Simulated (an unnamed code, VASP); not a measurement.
## Cross-check of BeTe between VASP and the unnamed code

Wanted: the spread between two codes on one cell, functional and k mesh. The cell is taken from a series of VASP runs on this material, whose earlier steps may have relaxed, scaled or displaced it; both programs get it as it stands.

Main program and level: unnamed code; plane waves, with VASP 6.6.1 beside it; relaxation of cell and atoms at LDA.

**1. The structure**

The structure is cubic, space group F-43m (No. 216). Conventional cell: a = 5.563 Å, b = 5.563 Å, c = 5.563 Å, α = 90.00°, β = 90.00°, γ = 90.00°. Nearest to Te lie 4 Be at 2.41 Å. Nearest to Be lie 4 Te at 2.41 Å. Farther neighbours and most contacts between anions are not listed.

As a file:

```xyz
2
Lattice="0.0000 2.7817 2.7817 2.7817 0.0000 2.7817 2.7817 2.7817 0.0000" Properties=species:S:1:pos:R:3 pbc="T T T"
Te    1.3908    1.3908    1.3908
Be    0.0000    0.0000    0.0000
```

**2. VASP: relaxation of cell and atoms, LDA**

The relaxed volume is the usual yardstick between codes: its relative difference is about their pressure difference at one cell divided by the bulk modulus.

Lines of VASP's logs that name or quote its potential files are left out.

Contents of INCAR:

```
SYSTEM = BeTe
PREC = Accurate
ENCUT = 500
EDIFF = 1E-07
NELM = 100
ISMEAR = 0
SIGMA = 0.03
LREAL = .FALSE.
ALGO = Normal
GGA = CA
NBANDS = 10
LORBIT = 11
LWAVE = .FALSE.
LCHARG = .FALSE.
KPAR = 4
IBRION = 2
NSW = 50
ISIF = 3
EDIFFG = -0.002
```

Contents of POSCAR:

```
BeTe
1.0
    0.0000000000      2.7816663118      2.7816663118
    2.7816663118      0.0000000000      2.7816663118
    2.7816663118      2.7816663118      0.0000000000
Te Be
1 1
Direct
    0.2500000000      0.2500000000      0.2500000000
    0.0000000000      0.0000000000      0.0000000000
```

Contents of KPOINTS:

```
Automatic mesh
0
Gamma
6 6 6
0 0 0
```

The projector-augmented-wave data sets are Te and Be (LDA family, release 64).

Launch:

```sh
$ mpirun -np 4 vasp_std
```

Numbers of over 12 decimals in the logs are rounded to 6 here.

The program printed:

```text
[banner, memory and clock lines left out]
running    4 mpi-ranks, on    1 nodes
 distrk:  each k-point on    1 cores,    4 groups
 distr:  one band on    1 cores,    1 groups

 POSCAR found type information on POSCAR TeBe
 POSCAR found :  2 types and       2 ions
 LDA part: xc-table for (Slater(with rela. corr.)+CA(PZ))
 , standard interpolation
 POSCAR, INCAR and KPOINTS ok, starting setup
 FFT: planning ... GRIDC
 FFT: planning ... GRID_SOFT
 FFT: planning ... GRID
 WAVECAR not read
 entering main loop
       N       E                     dE             d eps       ncg     rms          rms(c)
DAV:   1     0.183596705215E+02    0.18360E+02   -0.32396E+03   320   0.630E+02
DAV:   2    -0.784996041380E+01   -0.26210E+02   -0.24661E+02   458   0.889E+01
DAV:   3    -0.892291616885E+01   -0.10730E+01   -0.10718E+01   384   0.201E+01
DAV:   4    -0.893357043656E+01   -0.10654E-01   -0.10654E-01   408   0.245E+00
DAV:   5    -0.893372137424E+01   -0.15094E-03   -0.15093E-03   386   0.260E-01    0.444E+00
DAV:   6    -0.877402001220E+01    0.15970E+00   -0.17987E-01   364   0.166E+00    0.258E+00
DAV:   7    -0.872100362856E+01    0.53016E-01   -0.13868E-01   360   0.165E+00    0.469E-01
DAV:   8    -0.872023431645E+01    0.76931E-03   -0.64306E-03   358   0.462E-01    0.113E-01
DAV:   9    -0.872029067195E+01   -0.56356E-04   -0.19843E-04   372   0.976E-02    0.361E-02
DAV:  10    -0.872029366494E+01   -0.29930E-05   -0.23744E-05   360   0.235E-02    0.144E-02
DAV:  11    -0.872029359855E+01    0.66392E-07   -0.80615E-07   420   0.563E-03
   1 F= -.87202936E+01 E0= -.87202936E+01  d E =-.872029E+01
 curvature:   0.00 expect dE= 0.000E+00 dE for cont linesearch  0.000E+00
 trial: gam= 0.00000 g(F)=  0.188E-46 g(S)=  0.126E-05 ort = 0.000E+00 (trialstep = 0.100E+01)
 search vector abs. value=  0.126E-05
 bond charge predicted
       N       E                     dE             d eps       ncg     rms          rms(c)
DAV:   1    -0.872029573217E+01   -0.20672E-05   -0.33687E-05   356   0.245E-02    0.591E-03
DAV:   2    -0.872029413208E+01    0.16001E-05   -0.34191E-06   352   0.886E-03    0.248E-03
DAV:   3    -0.872029376924E+01    0.36284E-06   -0.15069E-06   352   0.511E-03    0.216E-03
DAV:   4    -0.872029375518E+01    0.14055E-07   -0.32717E-08   196   0.123E-03
   2 F= -.87202938E+01 E0= -.87202938E+01  d E =-.156634E-06
 trial-energy change:   -0.000000  1 .order   -0.000000   -0.000001    0.000001
 step:   0.6555(harm=  0.6555)  dis= 0.00000  next Energy=    -8.720294 (dE=-0.414E-06)
 reached required accuracy - stopping structural energy minimisation
```

Parts of OUTCAR (step 2):

```text
ion  position               nearest neighbor table
   1  0.250  0.250  0.250-   2 2.41   2 2.41   2 2.41   2 2.41
   2  0.000  0.000  0.000-   1 2.41   1 2.41   1 2.41   1 2.41

  LATTYP: Found a face centered cubic cell.
 ALAT       =     5.5633326236

 Subroutine GETGRP returns: Found 24 space group operations
 (whereof 24 operations were pure point group operations)

The static configuration has the point symmetry T_d .

 Found     16 irreducible k-points:

   k-points           NKPTS =     16   k-points in BZ     NKDIM =     16   number of bands    NBANDS=     10

   dimension x,y,z NGX =    30 NGY =   30 NGZ =   30
   dimension x,y,z NGXF=    60 NGYF=   60 NGZF=   60

   ENCUT  =  500.0 eV  36.75 Ry    6.06 a.u.   7.17  7.17  7.17*2*pi/ulx,y,z

   NELECT =       8.0000    total number of electrons

 k-points in reciprocal lattice and weights: Automatic mesh
   0.00000000  0.00000000  0.00000000       0.005
   0.16666667  0.00000000  0.00000000       0.037
   0.33333333  0.00000000  0.00000000       0.037
   0.50000000  0.00000000  0.00000000       0.019
   0.16666667  0.16666667  0.00000000       0.028
   0.33333333  0.16666667  0.00000000       0.111
   0.50000000  0.16666667  0.00000000       0.111
  -0.33333333  0.16666667  0.00000000       0.111
  -0.16666667  0.16666667  0.00000000       0.056
[...]
-0.33333333  0.33333333  0.16666667       0.111
  -0.33333333  0.50000000  0.16666667       0.056

 average (electrostatic) potential at core
       1 -89.2699       2 -31.7167

 E-fermi :   5.5379

 k-point     1 :       0.0000    0.0000    0.0000
  band No.  band energies     occupation
      1      -7.2004      2.00000
      2       5.3623      2.00000
      3       5.3623      2.00000
      4       5.3623      2.00000
      5       8.9145      0.00000
      6       8.9145      0.00000
      7       8.9145      0.00000
      8       9.3547      0.00000
      9      13.5940      0.00000
    ...

 k-point     2 :       0.1667    0.0000    0.0000
  band No.  band energies     occupation
      1      -6.9292      2.00000
      2       3.2919      2.00000
      3       4.9588      2.00000
      4       4.9588      2.00000
      5       8.8501      0.00000
      6       9.4803      0.00000
      7       9.4803      0.00000
      8      11.2925      0.00000
      9      14.1831      0.00000
    ...

 k-point     3 :       0.3333    0.0000    0.0000
  band No.  band energies     occupation
      1      -6.2458      2.00000
      2       0.7313      2.00000
      3       4.3910      2.00000
      4       4.3910      2.00000
      5       8.6083      0.00000
      6       9.9383      0.00000
      7       9.9383      0.00000
      8      13.0415      0.00000
      9      14.7478      0.00000
    ...

  Total       -0.0021958     -0.0021958     -0.0021958     -0.0000000     -0.0000000      0.0000000
  in kB       -0.0817011     -0.0817011     -0.0817011     -0.0000000     -0.0000000      0.0000000
  external PRESSURE =      -0.0817011 kB  Pullay stress =       0.0000000 kB

  energy-cutoff  :      500.00
  volume of cell :       43.06
      direct lattice vectors                 reciprocal lattice vectors
     0.000000000  2.781946683  2.781946683    -0.179730260  0.179730260  0.179730260
     2.781946683 -0.000000000  2.781946683     0.179730260 -0.179730260  0.179730260
     2.781946683  2.781946683 -0.000000000     0.179730260  0.179730260 -0.179730260

 POSITION                                       TOTAL-FORCE (eV/Angst)
 -----------------------------------------------------------------------------------
      1.39097      1.39097      1.39097        -0.000000     -0.000000     -0.000000
      5.56389      5.56389      5.56389         0.000000      0.000000      0.000000
 -----------------------------------------------------------------------------------
    total drift:                                0.000000      0.000000      0.000000

  FREE ENERGIE OF THE ION-ELECTRON SYSTEM (eV)
  ---------------------------------------------------
  free  energy   TOTEN  =        -8.7202937552 eV

  energy  without entropy=       -8.7202937552  energy(sigma->0) =       -8.72029376

 reached required accuracy - stopping structural energy minimisation

 total charge
# of ion       s       p       d       tot
------------------------------------------
    1        1.336   2.167   0.037   3.541
    2        0.375   0.602   0.000   0.977
--------------------------------------------------
tot          1.711   2.769   0.037   4.517

[... 3 further parts left out ...]
```

CONTCAR:

```
BeTe
   1.00000000000000
     0.0000000000000000    2.7819466833769293    2.7819466833769293
     2.7819466833769293   -0.0000000000000000    2.7819466833769293
     2.7819466833769293    2.7819466833769293   -0.0000000000000000
  Te              Be
     1     1
Direct
     0.2500000000000000    0.2500000000000000    0.2500000000000000
     1.0000000000000000    1.0000000000000000    1.0000000000000000
```

**3. The unnamed code: relaxation of cell and atoms, LDA**

The unnamed code runs on its default PAW (the set named soft_2) files.

The same cell, functional (in two slightly different forms), mesh and smearing now go to the unnamed code, which takes its cutoff from its data sets.

Contents of input.yaml:

```yaml
crystal:
  lattice:
    - [0.0, 2.7816663118, 2.7816663118]
    - [2.7816663118, 0.0, 2.7816663118]
    - [2.7816663118, 2.7816663118, 0.0]
  atoms:
    - { symbol: Te, position: [0.25, 0.25, 0.25] }
    - { symbol: Be, position: [0.0, 0.0, 0.0] }
hamiltonian:
  xc: lda
  pseudopotentials: { kind: paw }
kpoints:
  mp_grid: { grid: [6, 6, 6] }
scf:
  occupations: { method: gaussian, width: 0.03 }
relax:
  f_tol: 0.01
  max_steps: 60
  cell: { stress_tol: 0.05 }
output:
  forces: true
  stress: true
```

Launch:

```sh
$ dft run input.yaml --threads 4 --pin off --max-ram 9216MiB --backend cpu --events-out ev --progress --plain --runs-dir out
```

The program printed:

```text
Engine: dft, x86_64-unknown-linux-gnu
Pseudopotentials: kind: paw
Pseudopotential: Te, paw, valence charge 16, recommended cutoff 420 eV (normal), Te.paw
Pseudopotential: Be, paw, valence charge 2, recommended cutoff 420 eV (normal), Be.paw
Functional definition: SPW92
  exchange = slater_x
  correlation = pw_c
Crystal: 2 atoms, lattice volume = 43.047 Å³
Basis set: ecut = 420 eV, 869 PW (Γ)
Bands: 13, of which v1, the nominal top of the filled ones, is band 9 counted from 1 (8 counted from 0)
Symmetry: 24 space group operations
Space group: F-43m (ITA 216), of the structure as read, at distance tolerance 3.5e-5 Å
k-points: 16 of 216 (time reversal used)
Non-local potential: Te, projectors of the file, l = 0: 2, l = 1: 2, l = 2: 2, l = 3: 2
Non-local potential: Be, projectors of the file, l = 0: 2, l = 1: 2, l = 2: 1
PAW form: soft (Blöchl's): semilocal exchange-correlation on the pseudo side does not see the compensation charge
PAW frozen core: Te, regenerated for the run's functional, and the local potential with it (the file was generated under x = pbe(κ = 0.804, μ = 0.219515), c = pbe(β = 0.066725))
PAW frozen core: Be, regenerated for the run's functional, and the local potential with it (the file was generated under x = pbe(κ = 0.804, μ = 0.219515), c = pbe(β = 0.066725))
PAW one-centre angular grid: Te, 590 points (default); XC on 64 Gauss nodes
PAW one-centre angular grid: Be, 110 points (default); XC on 64 Gauss nodes
Initial density: superposition of atomic densities (neutral atoms: chi_scale 0, normalization atom), corrected by the library's trained network
Initial wavefunctions: pseudopotential atomic-orbital guess
Functional: x = slater, c = lda
SCF iter   1: F=—  HF=-6916.148059 eV  |F-HF|=—  |Δ(HF+E_count)|=         —  Δρ=4.88e-3  dr2=8.23e-3  ethr=1.77e-3  ⟨swp⟩=6.6  Hψ=1332  notcnv=0
preconditioner: auto → none  [insulator: Δε(μ)=1.832 eV  Ē_g=10.480 eV  σ=0.030 eV  W_gap=1.00  n_scr=14 (ndim 8)  ℏωp=16.0 eV  f_vac=0.009  D(μ)=0.00/eV (n_scr^D=0)  ε∞_Penn≈3.3]
SCF iter   2: F=—  HF=-6916.145295 eV  |F-HF|=—  |Δ(HF+E_count)|=   2.76e-3  Δρ=1.97e-3  dr2=6.64e-4  ethr=4.57e-5  ⟨swp⟩=2.3  Hψ=420  notcnv=0
SCF iter   3: F=—  HF=-6916.144961 eV  |F-HF|=—  |Δ(HF+E_count)|=   3.33e-4  Δρ=7.65e-4  dr2=1.10e-4  ethr=3.69e-6  ⟨swp⟩=2.1  Hψ=352  notcnv=0
SCF iter   4: F=—  HF=-6916.144948 eV  |F-HF|=—  |Δ(HF+E_count)|=   1.33e-5  Δρ=1.23e-4  dr2=4.02e-6  ethr=6.08e-7  ⟨swp⟩=1.9  Hψ=273  notcnv=0
SCF iter   5: F=—  HF=-6916.144948 eV  |F-HF|=—  |Δ(HF+E_count)|=   9.47e-8  Δρ=1.36e-5  dr2=8.69e-8  ethr=2.23e-8  ⟨swp⟩=2.2  Hψ=353  notcnv=0
SCF iter   6: F=-6916.144948 eV  HF=-6916.144948 eV  |F-HF|=4.27e-11  |Δ(HF+E_count)|=   1.69e-8  Δρ=1.02e-6  dr2=2.90e-10  ethr=4.83e-10  ⟨swp⟩=2.9  Hψ=723  notcnv=0
SCF 1 converged in 6 iterations: F = -6916.144948 eV  dr2 = 2.90e-10
  greatest PAW one-centre occupation: 0.999 electrons in one spin orbital (limit 2), on the Te atom at site 0 (counted from 0), in its partial waves of l = 2
relax step   1: F+E_penalty+E_count = -6916.14494815 eV  Δ(F+E_penalty+E_count) = +0.000e0 eV  max|allowed force component| = 1.527e-16 eV/Å  Δτ_max = 0.0000 Å  P = -0.257 GPa  Ω = 43.047 Å³  (6 SCF iters, dr2 threshold 1.00e-7 eV, accepted)
[...]
relax step   2: F+E_penalty+E_count = -6916.14511712 eV  Δ(F+E_penalty+E_count) = -1.690e-4 eV  max|allowed force component| = 4.395e-17 eV/Å  Δτ_max = 0.0000 Å  P = +0.087 GPa  Ω = 42.814 Å³  energy of the carried Pulay correction = +4.442e-5 eV  (4 SCF iters, dr2 threshold 1.65e-7 eV, accepted)
[...]
relax step   3: F+E_penalty+E_count = -6916.14512171 eV  Δ(F+E_penalty+E_count) = -4.592e-6 eV  max|allowed force component| = 6.476e-17 eV/Å  Δτ_max = 0.0000 Å  P = -0.001 GPa  Ω = 42.873 Å³  energy of the carried Pulay correction = +3.319e-5 eV  (4 SCF iters, dr2 threshold 1.90e-8 eV, accepted)
[...]
relax step   4: F+E_penalty+E_count = -6916.14508263 eV  Δ(F+E_penalty+E_count) = +3.908e-5 eV  max|allowed force component| = 4.163e-17 eV/Å  Δτ_max = 0.0000 Å  P = -0.001 GPa  Ω = 42.873 Å³  stress off target by 8.49e-4 GPa  SCF on the basis re-selected at this cell (its energy is not comparable with the rows above)  (4 SCF iters)
basis re-selected at this cell: Δ(F+E_penalty+E_count) = +3.908e-5 eV, ΔP = -0.000 GPa vs the last step (what re-selecting the basis moved, of the pressure what is left beyond the Pulay correction that the steps carried, after the strain that the cell walked since its last selection, with what the two solves' SCF thresholds leave and, on support functions, any second-order correction that the steps lacked; it is no m [...]
SCF converged after 4 iterations
Free energy (F): -6916.145083 eV
Harris-Foulkes:  -6916.145083 eV  (|F-HF|=3.64e-12)
Internal energy: -6916.145083 eV  (E = F + TS)
E sigma→0 (E₀):  -6916.145083 eV
Fermi energy:    8.600406 eV
--- Per-component energies (eV) ---
  E_band       = -263.753350
  E_kinetic    = 202.288010
  E_local      = -1342.762086  (includes V_loc(G=0)·N_el)
  E_nonlocal   = -299.280129
  E_hartree    = 843.676431
  E_xc         = -143.366938
  E_vxc        = -125.674111  (∫ρ·V_xc dr)
  E_paw        = -4566.095499  (= ΣΔE_a)
  E_vpaw       = -385.677631  (= ΣTr[D̂ρ^β])
  E_aug_tail   = -0.000187  (compensation charges beyond the density's cutoff)
  E_ewald      = -1611.313631
  E_core_change = 0.708948  (= ΣΔE_core)
  E_smearing   = -0.000000  (= −TS)
  E_closure    = 0.000000  (closes the sum)
  Σ components = -6916.145083   (vs F -6916.145083, Δ=0.00e0)
--- Forces (eV/Å), atoms counted from 1 ---
  atom   1  Te     0.00000000    -0.00000000    -0.00000000
  atom   2  Be    -0.00000000    -0.00000000    -0.00000000
  max |Σ_I F_I| component: 1.11e-16 eV/Å
--- Stress (GPa, compression-positive) ---
       -0.000849      -0.000000      -0.000000
       -0.000000      -0.000849       0.000000
       -0.000000       0.000000      -0.000849
  P = ⅓ Tr σ = -0.0008 GPa (-0.008 kbar)
--- Relaxed structure (3 steps of the walk, 3 accepted, 1 SCFs on fresh bases) ---
  F+E_penalty+E_count = -6916.14508263 eV   max|allowed force component| = 4.163e-17 eV/Å   (the final SCF, on the basis selected at the relaxed cell)
  cell:  # Å, volume = 42.8731 Å³
    - [0, 2.777912, 2.777912]
    - [2.777912, 0, 2.777912]
    - [2.777912, 2.777912, 0]
  atoms:
    - { symbol: Te, position: [0.25, 0.25, 0.25] }
    - { symbol: Be, position: [0, 0, 0] }
```

Elapsed: 1 s, on 4 threads of Intel Xeon 6975P-C (Granite Rapids), shared host; peak memory 0.33 GiB; 2.4 s of CPU time.

**4. Comparison**

Known differences besides the potentials themselves: the two LDA forms differ slightly; both relaxations stop at a tolerance, which leaves soft axes loose, and VASP keeps its plane-wave basis; the data sets hold 18 valence electrons in the unnamed code (default PAW (the set named soft_2) files) and 8 in VASP; the cutoff is 420 eV in the unnamed code and 500 eV in VASP; VASP's log shows a relativistic correction to its local exchange, the unnamed code's none; the unnamed code adds a Pulay correction to the stress that steers its cell, VASP none. Total energies have different zeros and are not compared.

Compared:

| quantity | unnamed code | VASP | difference |
| --- | --- | --- | --- |
| volume (Å³) | 42.87 | 43.06 | -0.43 % |
| edge a after relaxation, in the typed setting (Å) | 3.929 | 3.934 | -0.14 % |

The walks stopped with 0.00 GPa left in the unnamed code and -0.01 GPa in VASP; each walk ends within a tolerance, so the volume difference is uncertain by about these residues over the bulk modulus, most in soft cells.

**5. What came out**

| Property | Result |
| --- | --- |
| difference in volume (relaxation of cell and atoms, LDA) | -0.43 % |

What this shows: The difference in volume is -0.43 % (relaxation of cell and atoms, LDA), within the 1.2 % picked in this series as the mark of a large difference, as far as the stopping tolerances let one tell. How closely two codes agree says nothing of how well the functional describes the real material.

[Lines on the potential files, build, host, timing and source positions are cut from VASP's logs without a mark.]

[Logs are printed without paths, hosts, clocks, repeated set-up lines and the standing remarks that a program may print on its own settings, such as how far it seeks lower states.]

[Hosts, paths, dates, database ids (printed as entryN), source tags and the programs' standing remarks are cut or masked in the printed files.]
